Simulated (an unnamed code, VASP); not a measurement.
# SrHI: VASP beside the unnamed code, part 2 of 2

One calculation is typed for both programs; each brings its own data sets and cutoff. How far apart do they land?

VASP 6.6.1 and the unnamed code.

So far. Step 2 (VASP: single point, LDA): The run ends at a pressure of -3.02 GPa, with forces up to 0.15 eV/Å.

### Step 3. The unnamed code: single point, LDA

Level of this step: the unnamed code beside VASP: Kohn-Sham DFT, plane waves, LDA (unnamed code).

The unnamed code runs on its default PAW (the set named soft_2) files.

The same cell, functional (in two slightly different forms), mesh and smearing now go to the unnamed code, which takes its cutoff from its data sets.

File input.yaml:

```yaml
crystal:
  lattice:
    - [8.742, 0.0, 0.0]
    - [0.0, 8.742, 0.0]
    - [0.0, 0.0, 8.45]
  atoms:
    - { symbol: I, position: [0.0, 0.25, 0.6727859425] }
    - { symbol: I, position: [0.0, 0.75, 0.6727859425] }
    - { symbol: I, position: [0.5, 0.25, 0.6727859425] }
    - { symbol: I, position: [0.5, 0.75, 0.6727859425] }
    - { symbol: I, position: [0.25, 0.0, 0.3272140575] }
    - { symbol: I, position: [0.25, 0.5, 0.3272140575] }
    - { symbol: I, position: [0.75, 0.0, 0.3272140575] }
    - { symbol: I, position: [0.75, 0.5, 0.3272140575] }
    - { symbol: Sr, position: [0.0, 0.25, 0.1521436909] }
    - { symbol: Sr, position: [0.0, 0.75, 0.1521436909] }
    - { symbol: Sr, position: [0.5, 0.25, 0.1521436909] }
    - { symbol: Sr, position: [0.5, 0.75, 0.1521436909] }
    - { symbol: Sr, position: [0.25, 0.0, 0.8478563091] }
    - { symbol: Sr, position: [0.25, 0.5, 0.8478563091] }
    - { symbol: Sr, position: [0.75, 0.0, 0.8478563091] }
    - { symbol: Sr, position: [0.75, 0.5, 0.8478563091] }
    - { symbol: H, position: [0.0, 0.0, 0.0] }
    - { symbol: H, position: [0.0, 0.5, 0.0] }
    - { symbol: H, position: [0.5, 0.0, 0.0] }
    - { symbol: H, position: [0.5, 0.5, 0.0] }
    - { symbol: H, position: [0.25, 0.25, 0.0] }
    - { symbol: H, position: [0.25, 0.75, 0.0] }
    - { symbol: H, position: [0.75, 0.25, 0.0] }
    - { symbol: H, position: [0.75, 0.75, 0.0] }
hamiltonian:
  xc: lda
  pseudopotentials: { kind: paw }
kpoints:
  mp_grid: { grid: [2, 2, 3] }
scf:
  occupations: { method: gaussian, width: 0.05 }
  n_extra_bands: 10
output:
  forces: true
  stress: true
  eigenvalues: true
```

Launch:

```console
dft run input.yaml --threads 8 --pin off --max-ram 18432MiB --backend cpu --events-out ev --progress --plain --runs-dir out
```

Numbers of over 12 decimals in the logs are rounded to 6 here.

The log of the run:

```text
scf.n_extra_bands = 10 over 112 filled bands (N_el = 224.0): the run solves 122 bands
Engine: dft, aarch64-unknown-linux-gnu
Pseudopotentials: kind: paw
Pseudopotential: I, paw, valence charge 17, recommended cutoff 420 eV (normal), I.paw
Pseudopotential: Sr, paw, valence charge 10, recommended cutoff 420 eV (normal), Sr.paw
Pseudopotential: H, paw, valence charge 1, recommended cutoff 420 eV (normal), H.paw
Functional definition: SPW92
  exchange = slater_x
  correlation = pw_c
Crystal: 24 atoms, lattice volume = 645.771 Å³
Basis set: ecut = 420 eV, 12637 PW (Γ)
Bands: 122, of which v1, the nominal top of the filled ones, is band 112 counted from 1 (111 counted from 0)
Symmetry: 64 space group operations
Space group: P4/nmm (ITA 129), of the structure as read, at distance tolerance 8.6e-5 Å
k-points: 6 of 12
Non-local potential: I, projectors of the file, l = 0: 2, l = 1: 2, l = 2: 2, l = 3: 2
Non-local potential: Sr, projectors of the file, l = 0: 3, l = 1: 2, l = 2: 2
Non-local potential: H, projectors of the file, l = 0: 2, l = 1: 1
PAW form: soft (Blöchl's): semilocal exchange-correlation on the pseudo side does not see the compensation charge
PAW frozen core: I, regenerated for the run's functional, and the local potential with it (the file was generated under x = pbe(κ = 0.804, μ = 0.219515), c = pbe(β = 0.066725))
PAW frozen core: Sr, regenerated for the run's functional, and the local potential with it (the file was generated under x = pbe(κ = 0.804, μ = 0.219515), c = pbe(β = 0.066725))
PAW one-centre angular grid: I, 590 points (default); XC on 64 Gauss nodes
PAW one-centre angular grid: Sr, 110 points (default); XC on 64 Gauss nodes
PAW one-centre angular grid: H, 110 points (default); XC on 64 Gauss nodes
Initial density: superposition of atomic densities (neutral atoms: chi_scale 0, normalization atom), corrected by the library's trained network
Initial wavefunctions: pseudopotential atomic-orbital guess
Functional: x = slater, c = lda
SCF iter   1: F=—  HF=-86555.542395 eV  |F-HF|=—  |Δ(HF+E_count)|=         —  Δρ=7.11e-3  dr2=2.40e-1  ethr=1.77e-3  ⟨swp⟩=12.5  Hψ=3847  notcnv=0
preconditioner: auto → Resta (q_TF=auto, 2.287 Å⁻¹)  ε∞=2.8  [insulator: Δε(μ)=3.016 eV  Ē_g=12.230 eV  σ=0.050 eV  W_gap=1.00  n_scr=138 (ndim 8)  ℏωp=16.5 eV  f_vac=0.012  D(μ)=0.00/eV (n_scr^D=0)  ε∞_Penn≈2.8]
SCF iter   2: F=—  HF=-86555.481505 eV  |F-HF|=—  |Δ(HF+E_count)|=   6.09e-2  Δρ=3.19e-3  dr2=5.03e-2  ethr=1.07e-4  ⟨swp⟩=2.7  Hψ=1374  notcnv=0  defer=14
SCF iter   3: F=—  HF=-86555.468401 eV  |F-HF|=—  |Δ(HF+E_count)|=   1.31e-2  Δρ=3.91e-4  dr2=7.29e-4  ethr=2.25e-5  ⟨swp⟩=2.0  Hψ=1015  notcnv=0  defer=14
SCF iter   4: F=—  HF=-86555.468536 eV  |F-HF|=—  |Δ(HF+E_count)|=   1.35e-4  Δρ=8.55e-5  dr2=6.69e-5  ethr=3.26e-7  ⟨swp⟩=2.2  Hψ=1116  notcnv=0  defer=14
SCF iter   5: F=—  HF=-86555.468276 eV  |F-HF|=—  |Δ(HF+E_count)|=   2.60e-4  Δρ=2.17e-5  dr2=3.29e-6  ethr=2.98e-8  ⟨swp⟩=2.8  Hψ=1346  notcnv=0  defer=14
SCF iter   6: F=—  HF=-86555.468276 eV  |F-HF|=—  |Δ(HF+E_count)|=   4.28e-7  Δρ=7.72e-6  dr2=5.51e-7  ethr=1.47e-9  ⟨swp⟩=2.0  Hψ=1313  notcnv=0  defer=14
SCF iter   7: F=-86555.468276 eV  HF=-86555.468276 eV  |F-HF|=3.59e-9  |Δ(HF+E_count)|=   4.45e-9  Δρ=1.82e-6  dr2=2.94e-8  ethr=4.46e-11  ⟨swp⟩=13.7  Hψ=4458  notcnv=0
SCF 1 converged in 7 iterations: F = -86555.468276 eV  dr2 = 2.94e-8
  greatest PAW one-centre occupation: 1.000 electrons in one spin orbital (limit 2), on the I atom at site 7 (counted from 0), in its partial waves of l = 2
SCF converged after 7 iterations
Free energy (F): -86555.468276 eV
Harris-Foulkes:  -86555.468276 eV  (|F-HF|=3.59e-9)
Internal energy: -86555.468276 eV  (E = F + TS)
E sigma→0 (E₀):  -86555.468276 eV
Fermi energy:    6.705797 eV
--- Per-component energies (eV) ---
  E_band       = -3921.835025
  E_kinetic    = 3576.632033
  E_local      = -21691.332786  (includes V_loc(G=0)·N_el)
  E_nonlocal   = 973.258690
  E_hartree    = 9674.576575
  E_xc         = -2460.047732
  E_vxc        = -2414.025969  (∫ρ·V_xc dr)
  E_paw        = -58063.102521  (= ΣΔE_a)
  E_vpaw       = -3715.517896  (= ΣTr[D̂ρ^β])
  E_aug_tail   = -0.007662  (compensation charges beyond the density's cutoff)
  E_ewald      = -18574.047679
  E_core_change = 8.602804  (= ΣΔE_core)
  E_smearing   = -0.000000  (= −TS)
  E_closure    = -0.000000  (closes the sum)
  Σ components = -86555.468276   (vs F -86555.468276, Δ=0.00e0)
--- Forces (eV/Å), atoms counted from 1 ---
  atom   1  I      0.00000000    -0.00000000     0.15796462
  atom   2  I      0.00000000    -0.00000000     0.15796462
  atom   3  I     -0.00000000     0.00000000     0.15796462
  atom   4  I     -0.00000000    -0.00000000     0.15796462
  atom   5  I     -0.00000000    -0.00000000    -0.15796462
  atom   6  I     -0.00000000     0.00000000    -0.15796462
  atom   7  I     -0.00000000    -0.00000000    -0.15796462
  atom   8  I     -0.00000000     0.00000000    -0.15796462
  atom   9  Sr     0.00000000     0.00000000    -0.02405536
  atom  10  Sr    -0.00000000     0.00000000    -0.02405536
  atom  11  Sr     0.00000000     0.00000000    -0.02405536
  atom  12  Sr     0.00000000    -0.00000000    -0.02405536
  atom  13  Sr     0.00000000    -0.00000000     0.02405536
  atom  14  Sr     0.00000000    -0.00000000     0.02405536
  atom  15  Sr    -0.00000000     0.00000000     0.02405536
  atom  16  Sr    -0.00000000    -0.00000000     0.02405536
  atom  17  H      0.00000000    -0.00000000     0.00000000
  atom  18  H     -0.00000000     0.00000000     0.00000000
  atom  19  H     -0.00000000     0.00000000    -0.00000000
  atom  20  H      0.00000000     0.00000000    -0.00000000
  atom  21  H      0.00000000     0.00000000     0.00000000
  atom  22  H     -0.00000000     0.00000000    -0.00000000
  atom  23  H      0.00000000    -0.00000000    -0.00000000
  atom  24  H      0.00000000     0.00000000     0.00000000
  max |Σ_I F_I| component: 5.55e-17 eV/Å
--- Stress (GPa, compression-positive) ---
       -3.432952       0.000000       0.000000
       -0.000000      -3.432952       0.000000
        0.000000       0.000000      -2.302745
  P = ⅓ Tr σ = -3.0562 GPa (-30.562 kbar)
--- Band table (eV; the first three rows and the last of 6) ---
  k-point 0: bands = [... 108 lower, 4.8663, 4.8663, 4.8663, 4.8663, 8.2491, 8.2491, 8.6708, 8.8403, ... 6 higher]
  k-point 1: bands = [... 108 lower, 4.4632, 4.4949, 4.4949, 5.1625, 8.5366, 8.8886, 8.8886, 9.0184, ... 6 higher]
  k-point 2: bands = [... 108 lower, 4.5274, 4.5274, 4.9186, 4.9186, 8.7309, 8.7309, 8.9233, 8.9233, ... 6 higher]
  k-point 5: bands = [... 108 lower, 4.7327, 4.7327, 4.7327, 4.7327, 9.1184, 9.1184, 9.1184, 9.1184, ... 6 higher]
```

Elapsed: 7.1 s, on 8 threads of Arm Neoverse N1, shared host; peak memory 2.2 GiB; 53 s of CPU time.

In the SCF lines HF is the Harris–Foulkes energy and dr2 the Hartree energy of the density residual, in eV; the loop may stop once dr2 is under the threshold and the program's other checks hold. Hψ counts applications of the Hamiltonian.

The run ends at a pressure of -3.06 GPa, with forces up to 0.16 eV/Å.

### Step 4. Side by side

Known differences besides the PAW data sets themselves: the two LDA forms differ slightly; the data sets hold 224 valence electrons in the unnamed code (default PAW (the set named soft_2) files) and 144 in VASP; the cutoff is 420 eV in the unnamed code and 400 eV in VASP (PREC = Accurate, projectors in real space); the unnamed code makes its cores anew for this functional, VASP keeps those of its PBE data sets. Total energies have different zeros and are not compared.

Compared:

| quantity | unnamed code | VASP | difference |
| --- | --- | --- | --- |
| pressure (GPa) | -3.06 | -3.02 | -0.04 |
| gap on the k mesh (eV) | 3.087 | 3.069 | +0.017 |

Forces on 10 of the 24 atoms, picked by the larger force of the two programs (eV/Å; atoms numbered as in POSCAR):

| atom | unnamed code x, y, z | VASP x, y, z |
| --- | --- | --- |
| I1 | 0.000, 0.000, 0.158 | 0.000, 0.000, 0.146 |
| I2 | 0.000, 0.000, 0.158 | 0.000, 0.000, 0.146 |
| I3 | 0.000, 0.000, 0.158 | 0.000, 0.000, 0.146 |
| I4 | 0.000, 0.000, 0.158 | 0.000, 0.000, 0.146 |
| I5 | 0.000, 0.000, -0.158 | 0.000, 0.000, -0.146 |
| I6 | 0.000, 0.000, -0.158 | 0.000, 0.000, -0.146 |
| I7 | 0.000, 0.000, -0.158 | 0.000, 0.000, -0.146 |
| I8 | 0.000, 0.000, -0.158 | 0.000, 0.000, -0.146 |
| Sr9 | 0.000, 0.000, -0.024 | 0.000, 0.000, -0.023 |
| Sr10 | 0.000, 0.000, -0.024 | 0.000, 0.000, -0.023 |

The forces differ by 4.1 meV/Å r.m.s., which is 8.4 % of the r.m.s. force of 0.05 eV/Å (both taken over all components). The unnamed code's pressure holds a Pulay correction of 0.04 GPa; VASP's holds none.

### Step 5. Results

* r.m.s. force difference (single point, LDA): 4.1 meV/Å

The r.m.s. force difference is 4.1 meV/Å (single point, LDA), within the 12 meV/Å picked in this series as the mark of a large difference. How closely two codes agree says nothing of how well the functional describes the real material.

[Lines on the potential files, build, host, timing and source positions are cut from VASP's logs without a mark.]

[Logs are printed without paths, hosts, clocks, repeated set-up lines and the standing remarks that a program may print on its own settings, such as how far it seeks lower states.]

[Hosts, paths, dates, database ids (printed as entryN), source tags and the programs' standing remarks are cut or masked in the printed files.]
